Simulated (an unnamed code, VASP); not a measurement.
**SiC (Moissanite) in two plane-wave programs**

Aim: how closely do two programs agree when they are given the same cell, functional and k mesh?

Program: the unnamed code. Level of theory: plane waves, with VASP 6.6.1 beside it; zone-centre phonons at r2SCAN. Results are calculated unless marked as measured.

**1. The structure**

It takes space group P6_3mc (No. 186, hexagonal). Conventional cell: a = 3.074 Å, b = 3.074 Å, c = 5.047 Å, α = 90.00°, β = 90.00°, γ = 120.00°. Si has 4 C at 1.88 to 1.90 Å nearest. Nearest to C lie 4 Si at 1.88 to 1.90 Å. Farther neighbours are not listed.

**2. The unnamed code: zone-centre phonons, r2SCAN**

The unnamed code runs on its default PAW (the set named soft_2) files.

Second derivatives magnify differences that forces hide, and they need a tight electronic threshold.

input.yaml reads:

```yaml
crystal:
  lattice:
    - [3.0744448266, 0.0, 0.0]
    - [-1.5372224133, 2.6625473223, 0.0]
    - [0.0, 0.0, 5.0469696062]
  atoms:
    - { symbol: Si, position: [0.6666666667, 0.3333333333, 0.5045987408] }
    - { symbol: Si, position: [0.3333333333, 0.6666666667, 0.0045987408] }
    - { symbol: C, position: [0.6666666667, 0.3333333333, 0.8804012592] }
    - { symbol: C, position: [0.3333333333, 0.6666666667, 0.3804012592] }
hamiltonian:
  xc: r2scan
  pseudopotentials: { kind: paw }
kpoints:
  mp_grid: { grid: [12, 12, 6] }
scf:
  occupations: { method: gaussian, width: 0.03 }
phonons:
  method: dfpt
  qpoints: [[0, 0, 0]]
```

The run is started by

```console
> dft run input.yaml --threads 4 --pin off --max-ram 9216MiB --backend cpu --events-out ev --progress --plain --runs-dir out
```

Numbers of over 12 decimals in the logs are rounded to 6 here.

The program printed:

```text
Engine: dft, aarch64-unknown-linux-gnu
Pseudopotentials: kind: paw
Pseudopotential: Si, paw, valence charge 4, recommended cutoff 500 eV (meta_gga), Si.paw
Pseudopotential: C, paw, valence charge 4, recommended cutoff 500 eV (meta_gga), C.paw
Functional definition: r2SCAN
  parameter k0 = 0.174
  parameter k1 = 0.065
  parameter a1 = 4.9479
  exchange = r2scan_x(k0 = k0, k1 = k1, a1 = a1)
  correlation = r2scan_c
Crystal: 4 atoms, lattice volume = 41.314 Å³
Basis set: ecut = 500 eV, 1099 PW (Γ), exchange–correlation on 120×120×200 points (125 copies of the dense FFT grid, shifted against one another)
Bands: 12, of which v1, the nominal top of the filled ones, is band 8 counted from 1 (7 counted from 0)
Symmetry: 12 space group operations
k-points: 242 of 864 (irreducible under 2 space group operations, time reversal used)
Non-local potential: Si, projectors of the file, l = 0: 2, l = 1: 2, l = 2: 2
Non-local potential: C, projectors of the file, l = 0: 2, l = 1: 2, l = 2: 1
PAW form: soft (Blöchl's): semilocal exchange-correlation on the pseudo side does not see the compensation charge
PAW frozen core: Si, regenerated for the run's functional (the file was generated under x = pbe(κ = 0.804, μ = 0.219515), c = pbe(β = 0.066725))
PAW frozen core: C, regenerated for the run's functional (the file was generated under x = pbe(κ = 0.804, μ = 0.219515), c = pbe(β = 0.066725))
PAW one-centre angular grid: Si, 302 points (default); XC on 160 Gauss nodes
PAW one-centre angular grid: C, 302 points (default); XC on 239 of its mesh's 2573 points in the sphere
Initial density: superposition of atomic densities (neutral atoms: chi_scale 0, normalization atom), corrected by the library's trained network
Initial wavefunctions: pseudopotential atomic-orbital guess
Functional: x = r2scan, c = r2scan; τ floored in thin density (d = 2e-4 eV/Å³)
SCF iter   1: F=—  HF=-1782.561928 eV  |F-HF|=—  |Δ(HF+E_count)|=         —  Δρ=5.86e-3  dr2=9.15e-3  dr2_τ=3.91e-1  ethr=1.77e-3  ⟨swp⟩=5.5  Hψ=19763  notcnv=0
preconditioner: auto → none  [insulator: Δε(μ)=2.619 eV  Ē_g=12.764 eV  σ=0.030 eV  W_gap=1.00  n_scr=2 (ndim 8)  ℏωp=23.1 eV  f_vac=0.000  D(μ)=0.00/eV (n_scr^D=0)  ε∞_Penn≈4.3]
SCF iter   2: F=—  HF=-1782.651854 eV  |F-HF|=—  |Δ(HF+E_count)|=   8.99e-2  Δρ=4.03e-3  dr2=3.59e-3  dr2_τ=6.58e-5  ethr=5.72e-5  ⟨swp⟩=2.7  Hψ=8081  notcnv=0
SCF iter   3: F=—  HF=-1782.651757 eV  |F-HF|=—  |Δ(HF+E_count)|=   9.62e-5  Δρ=1.25e-3  dr2=5.65e-4  dr2_τ=1.03e-5  ethr=2.24e-5  ⟨swp⟩=2.0  Hψ=5689  notcnv=0
SCF iter   4: F=—  HF=-1782.651809 eV  |F-HF|=—  |Δ(HF+E_count)|=   5.16e-5  Δρ=1.82e-4  dr2=9.03e-6  dr2_τ=2.60e-6  ethr=3.53e-6  ⟨swp⟩=2.0  Hψ=4702  notcnv=0
SCF iter   5: F=—  HF=-1782.651806 eV  |F-HF|=—  |Δ(HF+E_count)|=   3.24e-6  Δρ=6.27e-5  dr2=1.01e-6  dr2_τ=4.00e-8  ethr=5.64e-8  ⟨swp⟩=2.0  Hψ=4743  notcnv=0
SCF iter   6: F=—  HF=-1782.651807 eV  |F-HF|=—  |Δ(HF+E_count)|=   1.45e-6  Δρ=1.88e-5  dr2=9.46e-8  dr2_τ=1.11e-9  ethr=6.34e-9  ⟨swp⟩=2.0  Hψ=4840  notcnv=0
SCF iter   7: F=—  HF=-1782.651807 eV  |F-HF|=—  |Δ(HF+E_count)|=   2.43e-8  Δρ=4.03e-6  dr2=4.97e-9  dr2_τ=4.85e-11  ethr=5.91e-10  ⟨swp⟩=2.0  Hψ=4840  notcnv=0
SCF iter   8: F=—  HF=-1782.651807 eV  |F-HF|=—  |Δ(HF+E_count)|=  8.67e-10  Δρ=4.27e-7  dr2=6.55e-11  dr2_τ=6.54e-13  ethr=3.11e-11  ⟨swp⟩=2.8  Hψ=4831  notcnv=0
SCF iter   9: F=-1782.651807 eV  HF=-1782.651807 eV  |F-HF|=2.27e-13  |Δ(HF+E_count)|=  5.23e-12  Δρ=2.16e-8  dr2=1.73e-13  dr2_τ=2.95e-15  ethr=1.00e-12  ⟨swp⟩=6.0  Hψ=12725  notcnv=0
SCF 1 converged in 9 iterations: F = -1782.651807 eV  dr2 = 1.73e-13
  greatest PAW one-centre occupation: 0.659 electrons in one spin orbital (limit 2), on the C atom at site 3 (counted from 0), in its partial waves of l = 0
DFPT response loops at Γ: preconditioner auto → Resta (q_TF=auto, 2.329 Å⁻¹)  ε∞=4.8 (no band partly filled); β = 1.00, the filter's whole step (`scf.mixing.beta` (0.50) is not read by the response loops at its default; to damp them type it under 1.00, their step now; it binds the ground state too); Broyden in place of MSR1
SCF converged after 9 iterations
Free energy (F): -1782.651807 eV
Harris-Foulkes:  -1782.651807 eV  (|F-HF|=2.27e-13)
Internal energy: -1782.651807 eV  (E = F + TS)
E sigma→0 (E₀):  -1782.651807 eV
Fermi energy:    10.861106 eV
--- Per-component energies (eV) ---
  E_band       = 51.303983
  E_kinetic    = 272.314751
  E_local      = -208.866858  (includes V_loc(G=0)·N_el)
  E_nonlocal   = 100.704332
  E_hartree    = 65.854755
  E_xc         = -202.814054
  E_vxc        = -237.419995  (∫ρ·V_xc dr)
  E_paw        = -1240.576342  (= ΣΔE_a)
  E_vpaw       = -18.281610  (= ΣTr[D̂ρ^β])
  E_aug_tail   = 0.000016  (compensation charges beyond the density's cutoff)
  E_vtau       = 11.143831  (kinetic-family band-sum trace: ∫τ·v_τ [+ j·A + Jᵃ·Aᵃ] dr)
  E_ewald      = -569.065996
  E_core_change = -0.202413  (= ΣΔE_core)
  E_smearing   = -0.000000  (= −TS)
  E_closure    = 0.000000  (closes the sum)
  Σ components = -1782.651807   (vs F -1782.651807, Δ=0.00e0)
--- Band table (eV; the first three rows and the last of 242) ---
  k-point 0: bands = [... 4 lower, 8.1529, 9.4229, 9.5358, 9.5358, 14.9090, 16.2936, 16.7321, 16.7321]
  k-point 1: bands = [... 4 lower, 8.2327, 8.6552, 9.4279, 9.4279, 15.0390, 16.7754, 16.7754, 16.8755]
  k-point 2: bands = [... 4 lower, 8.4586, 8.4586, 9.1458, 9.1458, 15.4216, 16.7900, 16.9802, 16.9802]
  k-point 241: bands = [... 4 lower, 4.7575, 4.7575, 7.4016, 7.4016, 14.8560, 14.8560, 17.0192, 17.0192]
--- Phonons (Γ-DFPT): 4 representative perturbations + reference, on 242 of 864 k-points (Σ response iterations 23) ---
  k mesh reduced under 2 symmetry operations, with k and −k counted as one. Each operation leaves every solved perturbation unchanged. A smaller set is not considered because the functional reads the kinetic-energy density
  ASR residual: 1.005e-3 → 0.000e0 eV/Å²; symmetrization residual: 1.600e-5 eV/Å²
  ASR residual per site (eV/Å²): 8.14e-5 8.14e-5 1.00e-3 1.00e-3
  Γ frequencies (cm⁻¹): 0.00 0.00 0.00 270.66 270.66 605.17 765.40 765.40 773.69 803.16 803.16 847.11
  non-analytic LO–TO correction: not included (Born effective charges unavailable; polar crystals: no LO–TO splitting at Γ)
--- Phonons (arbitrary-q DFPT): 1 explicit q-point ---
  q = [0, 0, 0] (of the zone-centre solve; hermiticity 5.67e-7, symmetrization 3.27e-7): -0.00 -0.00 0.00 270.66 270.66 605.17 765.40 765.40 773.69 803.16 803.16 847.11
  sum rule: each row above includes the acoustic sum rule's correction from the zone centre's row sums; it moved no ω² by more than (4.77 cm⁻¹)²
```

Run time: 40 s. Hardware: 4 threads of Arm Neoverse V2, shared host; peak memory 1.3 GiB.

The column dr2 measures how far the density is from self-consistency, as an energy; F and HF (Harris–Foulkes) agree once it is small.

(Continued in part 2 of 2.)

[Lines on the potential files, build, host, timing and source positions are cut from VASP's logs without a mark.]

[Logs are printed without paths, hosts, clocks, repeated set-up lines and the standing remarks that a program may print on its own settings, such as how far it seeks lower states.]

[Hosts, paths, dates, database ids (printed as entryN), source tags and the programs' standing remarks are cut or masked in the printed files.]
